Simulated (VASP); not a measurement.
# Which native defect does WC (Qusongite) form most easily?, part 6 of 7

Aim: formation energies of the vacancies and antisites of WC (Qusongite), in the two limits of its composition. The start is a cell from a database of measured crystal structures.

VASP 6.6.1, plane waves and PAW; the level of theory is named at each step.

So far, formation energy of the neutral defect (eV): step 7 (energies of this defect, 53 atoms, defect vacancy, element W) 6.88; step 9 (W27C26 (Qusongite), element C, defect C vacancy) 2.67.

## Step 10: Relaxing the defect, 54 atoms, defect W on the C site

This step: PBEsol; plane waves and PAW (W, C) (VASP 6.6.1).

System of this step: W14C13 (Qusongite). The cell holds 54 atoms: 28 W and 26 C. Cell: a = 8.697 Å, b = 8.697 Å, c = 8.481 Å, α = 90.0°, β = 90.0°, γ = 120.0°. It derives from WC (Qusongite). Nearest the centre at fractional (0.222, 0.111, 0.167): W28 at 0.00 Å, W11 at 2.19 Å, W14 at 2.19 Å, W10 at 2.19 Å, W13 at 2.19 Å, W2 at 2.19 Å, W1 at 2.19 Å, C29 at 2.83 Å.

INCAR

```
SYSTEM = W14C13
PREC = Normal
ENCUT = 400
EDIFF = 1E-05
NELM = 120
ISMEAR = 1
SIGMA = 0.2
LREAL = Auto
ALGO = Fast
GGA = PS
NBANDS = 176
LASPH = .TRUE.
LORBIT = 11
LWAVE = .FALSE.
LCHARG = .TRUE.
KPAR = 4
NCORE = 2
IBRION = 2
NSW = 50
ISIF = 2
EDIFFG = -0.03
POTIM = 0.4
MAXMIX = 40
ISYM = 2
```

POSCAR

```
W14C13
1.0
    8.6965342020      0.0000000000      0.0000000000
   -4.3482671010      7.5314195439      0.0000000000
    0.0000000000      0.0000000000      8.4809633964
W C
28 26
Direct
    0.0000000000      0.0000000000      0.0000000000
    0.0000000000      0.0000000000      0.3333333300
    0.0000000000      0.0000000000      0.6666666700
    0.0000000000      0.3333333300      0.0000000000
    0.0000000000      0.3333333300      0.3333333300
    0.0000000000      0.3333333300      0.6666666700
    0.0000000000      0.6666666700      0.0000000000
    0.0000000000      0.6666666700      0.3333333300
    0.0000000000      0.6666666700      0.6666666700
    0.3333333300      0.0000000000      0.0000000000
    0.3333333300      0.0000000000      0.3333333300
    0.3333333300      0.0000000000      0.6666666700
    0.3333333300      0.3333333300      0.0000000000
    0.3333333300      0.3333333300      0.3333333300
    0.3333333300      0.3333333300      0.6666666700
    0.3333333300      0.6666666700      0.0000000000
    0.3333333300      0.6666666700      0.3333333300
    0.3333333300      0.6666666700      0.6666666700
    0.6666666700      0.0000000000      0.0000000000
    0.6666666700      0.0000000000      0.3333333300
    0.6666666700      0.0000000000      0.6666666700
    0.6666666700      0.3333333300      0.0000000000
    0.6666666700      0.3333333300      0.3333333300
    0.6666666700      0.3333333300      0.6666666700
    0.6666666700      0.6666666700      0.0000000000
    0.6666666700      0.6666666700      0.3333333300
    0.6666666700      0.6666666700      0.6666666700
    0.2222222200      0.1111111100      0.1666666700
    0.2222222200      0.1111111100      0.5000000000
    0.2222222200      0.1111111100      0.8333333300
    0.2222222200      0.4444444400      0.1666666700
    0.2222222200      0.4444444400      0.5000000000
    0.2222222200      0.4444444400      0.8333333300
    0.2222222200      0.7777777800      0.1666666700
    0.2222222200      0.7777777800      0.5000000000
    0.2222222200      0.7777777800      0.8333333300
    0.5555555600      0.1111111100      0.1666666700
    0.5555555600      0.1111111100      0.5000000000
    0.5555555600      0.1111111100      0.8333333300
    0.5555555600      0.4444444400      0.1666666700
    0.5555555600      0.4444444400      0.5000000000
    0.5555555600      0.4444444400      0.8333333300
    0.5555555600      0.7777777800      0.1666666700
    0.5555555600      0.7777777800      0.5000000000
    0.5555555600      0.7777777800      0.8333333300
    0.8888888900      0.1111111100      0.1666666700
    0.8888888900      0.1111111100      0.5000000000
    0.8888888900      0.1111111100      0.8333333300
    0.8888888900      0.4444444400      0.1666666700
    0.8888888900      0.4444444400      0.5000000000
    0.8888888900      0.4444444400      0.8333333300
    0.8888888900      0.7777777800      0.1666666700
    0.8888888900      0.7777777800      0.5000000000
    0.8888888900      0.7777777800      0.8333333300
```

KPOINTS

```
Automatic mesh
0
Gamma
3 3 3
0 0 0
```

PAW data sets: W and C (PBE family, release 64).

Run with:

```console
> mpirun -np 8 vasp_std
```

The log of the run:

```text
[... set-up lines as in an earlier step ...]
 entering main loop
       N       E                     dE             d eps       ncg     rms          rms(c)
DAV:   1     0.953497219655E+03    0.95350E+03   -0.10951E+05  2120   0.117E+03
DAV:   2    -0.570294187393E+03   -0.15238E+04   -0.14490E+04  2560   0.332E+02
DAV:   3    -0.706620677852E+03   -0.13633E+03   -0.13292E+03  2888   0.825E+01
DAV:   4    -0.710729720224E+03   -0.41090E+01   -0.40788E+01  2600   0.159E+01
[...]
RMM:  17    -0.635573289493E+03   -0.20974E-04   -0.19477E-04  2410   0.248E-02    0.104E-01
RMM:  18    -0.635573278111E+03    0.11382E-04   -0.26477E-05  1445   0.109E-02    0.115E-01
RMM:  19    -0.635573269512E+03    0.85993E-05   -0.17716E-05  1316   0.841E-03
   1 F= -.63557327E+03 E0= -.63557658E+03  d E =-.635573E+03
[... from here on, the cycles between the ionic steps are left out ...]
   2 F= -.63712320E+03 E0= -.63712515E+03  d E =-.154993E+01
   3 F= -.64007640E+03 E0= -.64008614E+03  d E =-.450313E+01
   4 F= -.64046072E+03 E0= -.64046340E+03  d E =-.384318E+00
   5 F= -.64046202E+03 E0= -.64046427E+03  d E =-.385613E+00
   6 F= -.64049795E+03 E0= -.64049917E+03  d E =-.359397E-01
   7 F= -.64049831E+03 E0= -.64049960E+03  d E =-.362951E-01
   8 F= -.64050767E+03 E0= -.64050794E+03  d E =-.935508E-02
   9 F= -.64050841E+03 E0= -.64050833E+03  d E =-.100956E-01
  10 F= -.64051004E+03 E0= -.64050971E+03  d E =-.163069E-02
  11 F= -.64051005E+03 E0= -.64050971E+03  d E =-.164230E-02
  12 F= -.64051026E+03 E0= -.64050974E+03  d E =-.213901E-03
  13 F= -.64051034E+03 E0= -.64050988E+03  d E =-.293660E-03
[...]
reached required accuracy - stopping structural energy minimisation
```

Run time: 9.2 min. Hardware: 8 MPI ranks of Intel Xeon Platinum 8259CL at 2.50GHz (Skylake/Cascade Lake), shared host; peak memory 2.9 GiB; 74 min of CPU time.

Parts of OUTCAR (step 10):

```text
  Total       41.4759975     41.4759975     29.6253405      0.0000000      0.0000000      0.0000000
  in kB      119.6297467    119.6297467     85.4487459      0.0000000      0.0000000      0.0000000
  external PRESSURE =     108.2360798 kB  Pullay stress =       0.0000000 kB

 POSITION                                       TOTAL-FORCE (eV/Angst)
 -----------------------------------------------------------------------------------
      4.18788      7.43882      8.40047         0.001539      0.000889      0.000495
      4.18788      7.43882      2.90748         0.001539      0.000889     -0.000495
      0.01556      0.00898      5.65398        -0.004575     -0.002641      0.000000
     -1.44857      2.50998      0.00051        -0.004972      0.002871     -0.004417
     -1.44857      2.50998      2.82648        -0.004972      0.002871      0.004417
      7.23146      2.51951      5.65398        -0.001139      0.000658      0.000000
     -2.89884      5.02193      0.00051        -0.000000     -0.005741     -0.004417
     -2.89884      5.02193      2.82648        -0.000000     -0.005741      0.004417
      5.79769      5.00287      5.65398        -0.000000     -0.001316      0.000000
     -1.28903      7.43882      8.40047        -0.001539      0.000889      0.000495
     -1.28903      7.43882      2.90748        -0.001539      0.000889     -0.000495
      2.88329      0.00898      5.65398         0.004575     -0.002641      0.000000
      1.44942      2.69567      8.40047        -0.000000     -0.001778      0.000495
      1.44942      2.69567      2.90748        -0.000000     -0.001778     -0.000495
[...]
-----------------------------------------------------------------------------------
    total drift:                               -0.000215     -0.000004      0.000009

  FREE ENERGIE OF THE ION-ELECTRON SYSTEM (eV)
  ---------------------------------------------------
  free  energy   TOTEN  =      -640.5103418627 eV

  energy  without entropy=     -640.5089646077  energy(sigma->0) =     -640.50988278

[... 3 parts as in an earlier step ...]

[... 1 further part left out ...]
[key lines of the parts left out:]
E-fermi :   8.6324
```

Step by step:

```csv
step,energy less that of the first step (eV),largest force (eV/Å)
1,0.0000,8.6556
2,-1.5499,6.4408
3,-4.5031,1.0571
4,-4.8875,0.5123
5,-4.8887,0.5332
6,-4.9247,0.2286
7,-4.9250,0.2556
8,-4.9344,0.0916
9,-4.9351,0.0566
10,-4.9368,0.0360
11,-4.9368,0.0435
12,-4.9370,0.0355
13,-4.9371,0.0192
```

The atoms that moved most (Å):

```csv
atom,dx,dy,dz,length
W11,0.160,-0.093,0.080,0.202
W10,0.160,-0.093,-0.080,0.202
W2,-0.160,-0.093,0.080,0.202
W1,-0.160,-0.093,-0.080,0.202
W14,0.000,0.185,0.080,0.202
W13,0.000,0.185,-0.080,0.202
C42,0.029,0.016,-0.033,0.046
C41,0.029,0.016,0.033,0.046
```

The run ended after 13 ionic steps, 4.937 eV below its first step, once the forces on the free atoms met EDIFFG = -0.03.

A spacing of under 0.3 eV between levels on this mesh is not given as a gap, since the run was smeared as a metal.

The 6 first neighbours (W) lie 2.19 Å from the site in the perfect crystal and 2.38 Å on average after the relaxation (+8.9 %).

## Step 11: Energies of this defect, 54 atoms, defect substitution, element C

This step: point defect, PBEsol; plane waves and PAW (VASP 6.6.1).

This step runs nothing: it gathers the runs above.

Formation energy:

```csv
formation energy (eV),largest move (Å)
11.35,0.2019
```

E_f is E(defect cell) less E(perfect cell), corrected for the atoms exchanged with their references.

References, in eV an atom: C -9.632 (crystal Fd-3m) and W -13.884 (crystal Im-3m). They were run at the supercell's cutoff and functional, without U, and count each element from its own phase.

## Step 12: The defect cell, 54 atoms, defect C on the W site

This step: PBEsol; plane waves and PAW (C, W) (VASP 6.6.1).

System of this step: W13C14 (Qusongite). The cell holds 54 atoms: 28 C and 26 W. Its edges and angles: a = 8.697 Å, b = 8.697 Å, c = 8.481 Å, α = 90.0°, β = 90.0°, γ = 120.0°. It derives from WC (Qusongite). Nearest the centre at fractional (0.000, 0.000, 0.000): C1 at 0.00 Å, C20 at 2.19 Å, C22 at 2.19 Å, C4 at 2.19 Å, C2 at 2.19 Å, C26 at 2.19 Å, C28 at 2.19 Å, W29 at 2.83 Å.

Changes to INCAR since step 10:

```diff
@@ -1,2 +1,2 @@
-SYSTEM = W14C13
+SYSTEM = W13C14
 PREC = Normal
```

POSCAR

```
W13C14
1.0
    8.6965342020      0.0000000000      0.0000000000
   -4.3482671010      7.5314195439      0.0000000000
    0.0000000000      0.0000000000      8.4809633964
C W
28 26
Direct
    0.0000000000      0.0000000000      0.0000000000
    0.2222222200      0.1111111100      0.1666666700
    0.2222222200      0.1111111100      0.5000000000
    0.2222222200      0.1111111100      0.8333333300
    0.2222222200      0.4444444400      0.1666666700
    0.2222222200      0.4444444400      0.5000000000
    0.2222222200      0.4444444400      0.8333333300
    0.2222222200      0.7777777800      0.1666666700
    0.2222222200      0.7777777800      0.5000000000
    0.2222222200      0.7777777800      0.8333333300
    0.5555555600      0.1111111100      0.1666666700
    0.5555555600      0.1111111100      0.5000000000
    0.5555555600      0.1111111100      0.8333333300
    0.5555555600      0.4444444400      0.1666666700
    0.5555555600      0.4444444400      0.5000000000
    0.5555555600      0.4444444400      0.8333333300
    0.5555555600      0.7777777800      0.1666666700
    0.5555555600      0.7777777800      0.5000000000
    0.5555555600      0.7777777800      0.8333333300
    0.8888888900      0.1111111100      0.1666666700
    0.8888888900      0.1111111100      0.5000000000
    0.8888888900      0.1111111100      0.8333333300
    0.8888888900      0.4444444400      0.1666666700
    0.8888888900      0.4444444400      0.5000000000
    0.8888888900      0.4444444400      0.8333333300
    0.8888888900      0.7777777800      0.1666666700
    0.8888888900      0.7777777800      0.5000000000
    0.8888888900      0.7777777800      0.8333333300
    0.0000000000      0.0000000000      0.3333333300
    0.0000000000      0.0000000000      0.6666666700
    0.0000000000      0.3333333300      0.0000000000
    0.0000000000      0.3333333300      0.3333333300
    0.0000000000      0.3333333300      0.6666666700
    0.0000000000      0.6666666700      0.0000000000
    0.0000000000      0.6666666700      0.3333333300
    0.0000000000      0.6666666700      0.6666666700
    0.3333333300      0.0000000000      0.0000000000
    0.3333333300      0.0000000000      0.3333333300
    0.3333333300      0.0000000000      0.6666666700
    0.3333333300      0.3333333300      0.0000000000
    0.3333333300      0.3333333300      0.3333333300
    0.3333333300      0.3333333300      0.6666666700
    0.3333333300      0.6666666700      0.0000000000
    0.3333333300      0.6666666700      0.3333333300
    0.3333333300      0.6666666700      0.6666666700
    0.6666666700      0.0000000000      0.0000000000
    0.6666666700      0.0000000000      0.3333333300
    0.6666666700      0.0000000000      0.6666666700
    0.6666666700      0.3333333300      0.0000000000
    0.6666666700      0.3333333300      0.3333333300
    0.6666666700      0.3333333300      0.6666666700
    0.6666666700      0.6666666700      0.0000000000
    0.6666666700      0.6666666700      0.3333333300
    0.6666666700      0.6666666700      0.6666666700
```

KPOINTS is that of step 10.

Potentials, in the order of the species: C and W (PBE family, release 64).

Run with:

```console
> mpirun -np 8 vasp_std
```

The log of the run:

```text
[banner, memory and clock lines left out]
running    8 mpi-ranks, on    1 nodes
[...]
[... a notice as in an earlier step ...]

 LDA part: xc-table for (Slater+PW92), standard interpolation
 POSCAR, INCAR and KPOINTS ok, starting setup
[...]
entering main loop
       N       E                     dE             d eps       ncg     rms          rms(c)
DAV:   1     0.889133125934E+03    0.88913E+03   -0.10791E+05  2112   0.115E+03
DAV:   2    -0.578745116492E+03   -0.14679E+04   -0.13999E+04  2568   0.321E+02
DAV:   3    -0.706165098810E+03   -0.12742E+03   -0.12475E+03  2856   0.790E+01
DAV:   4    -0.710229410289E+03   -0.40643E+01   -0.40329E+01  2616   0.158E+01
[...]
RMM:  17    -0.631768472661E+03    0.98328E-04   -0.70873E-04  2550   0.444E-02    0.761E-02
RMM:  18    -0.631768473092E+03   -0.43083E-06   -0.15473E-04  2295   0.210E-02    0.867E-02
RMM:  19    -0.631768473659E+03   -0.56691E-06   -0.14649E-05  1328   0.849E-03
   1 F= -.63176847E+03 E0= -.63176667E+03  d E =-.631768E+03
[... from here on, the cycles between the ionic steps are left out ...]
   2 F= -.63207120E+03 E0= -.63207354E+03  d E =-.302731E+00
   3 F= -.63207222E+03 E0= -.63207458E+03  d E =-.303748E+00
   4 F= -.63220611E+03 E0= -.63220434E+03  d E =-.133892E+00
   5 F= -.63221283E+03 E0= -.63220967E+03  d E =-.140612E+00
   6 F= -.63222377E+03 E0= -.63221948E+03  d E =-.109401E-01
   7 F= -.63222443E+03 E0= -.63222035E+03  d E =-.115956E-01
   8 F= -.63222721E+03 E0= -.63222269E+03  d E =-.278365E-02
   9 F= -.63222728E+03 E0= -.63222267E+03  d E =-.285069E-02
  10 F= -.63222769E+03 E0= -.63222265E+03  d E =-.410531E-03
  11 F= -.63222780E+03 E0= -.63222289E+03  d E =-.519618E-03
[...]
reached required accuracy - stopping structural energy minimisation
```

Run time: 7.3 min. Hardware: 8 MPI ranks; peak memory 2.8 GiB.

OUTCAR, selected parts (step 12):

```text
  Total       -7.5917132     -7.5917132    -10.8179256      0.0000000     -0.0000000      0.0000000
  in kB      -21.8968748    -21.8968748    -31.2022802      0.0000000     -0.0000000      0.0000000
  external PRESSURE =     -24.9986766 kB  Pullay stress =       0.0000000 kB

 POSITION                                       TOTAL-FORCE (eV/Angst)
 -----------------------------------------------------------------------------------
     -0.00000      0.00000      0.00000        -0.000000     -0.000000     -0.000000
      1.51804      0.87644      1.47929         0.007321      0.004227     -0.006653
      1.44321      0.83324      4.24048        -0.019957     -0.011522     -0.000000
      1.51804      0.87644      7.00168         0.007321      0.004227      0.006653
      0.00000      3.34425      1.40194        -0.000000      0.001258     -0.011328
      0.00000      3.34587      4.24048         0.000000     -0.020760     -0.000000
      0.00000      3.34425      7.07902        -0.000000      0.001258      0.011328
     -1.45207      5.85930      1.40194         0.001089     -0.000629     -0.011328
     -1.45066      5.85849      4.24048        -0.017979      0.010380     -0.000000
     -1.45207      5.85930      7.07902         0.001089     -0.000629      0.011328
      4.34827      0.82987      1.40156        -0.000000      0.004908      0.000679
      4.34827      0.84096      4.24048        -0.000000     -0.009206     -0.000000
      4.34827      0.82987      7.07941        -0.000000      0.004908     -0.000679
      2.89282      3.35078      1.40156         0.004250     -0.002454      0.000679
[...]
-----------------------------------------------------------------------------------
    total drift:                               -0.000094      0.000054     -0.000000

  FREE ENERGIE OF THE ION-ELECTRON SYSTEM (eV)
  ---------------------------------------------------
  free  energy   TOTEN  =      -632.2277989858 eV

  energy  without entropy=     -632.2130721037  energy(sigma->0) =     -632.22289003

[... 3 parts as in an earlier step ...]

[... 1 further part left out ...]
[key lines of the parts left out:]
E-fermi :   8.2010
```

Relaxation path:

```csv
step,energy less that of the first step (eV),largest force (eV/Å)
1,0.0000,1.1756
2,-0.3027,0.5584
3,-0.3037,0.5203
4,-0.4376,0.2632
5,-0.4444,0.1976
6,-0.4553,0.1537
7,-0.4560,0.0922
8,-0.4587,0.0705
9,-0.4588,0.0659
10,-0.4592,0.0534
11,-0.4593,0.0275
```

The atoms that moved most (Å):

```csv
atom,dx,dy,dz,length
C20,-0.069,0.040,0.066,0.103
C22,-0.069,0.040,-0.066,0.103
C2,0.069,0.040,0.066,0.103
C4,0.069,0.040,-0.066,0.103
C26,0.000,-0.079,0.066,0.103
C28,0.000,-0.079,-0.066,0.103
W29,0.000,0.000,-0.033,0.033
W30,0.000,0.000,0.033,0.033
```

The run ended after 11 ionic steps, 0.459 eV below its first step, once the forces on the free atoms met EDIFFG = -0.03.

The 6 first neighbours (C) lie 2.19 Å from the site in the perfect crystal and 2.29 Å on average after the relaxation (+4.7 %).

## Step 13: Energies of this defect, 54 atoms, defect substitution, element W

This step: point defect, PBEsol; plane waves and PAW (VASP 6.6.1).

This step runs nothing: it gathers the runs above.

E_f is E(defect cell) less E(perfect cell), corrected for the atoms exchanged with their references.

References, in eV an atom: C -9.632 (crystal Fd-3m) and W -13.884 (crystal Im-3m). They were run at the supercell's cutoff and functional, without U, and count each element from its own phase.

(Continued in part 7 of 7.)

[Lines on the potential files, build, host, timing and source positions are cut from VASP's logs without a mark.]

[Logs are printed without paths, hosts, clocks, repeated set-up lines and the standing remarks that a program may print on its own settings, such as how far it seeks lower states.]

[Hosts, paths, dates, database ids (printed as entryN), source tags and the programs' standing remarks are cut or masked in the printed files.]

[Runs that stopped without an error message from VASP are left out.]

[In band tables of VASP the shares of atoms and orbitals are scaled to a sum of 1 inside the atoms' spheres.]
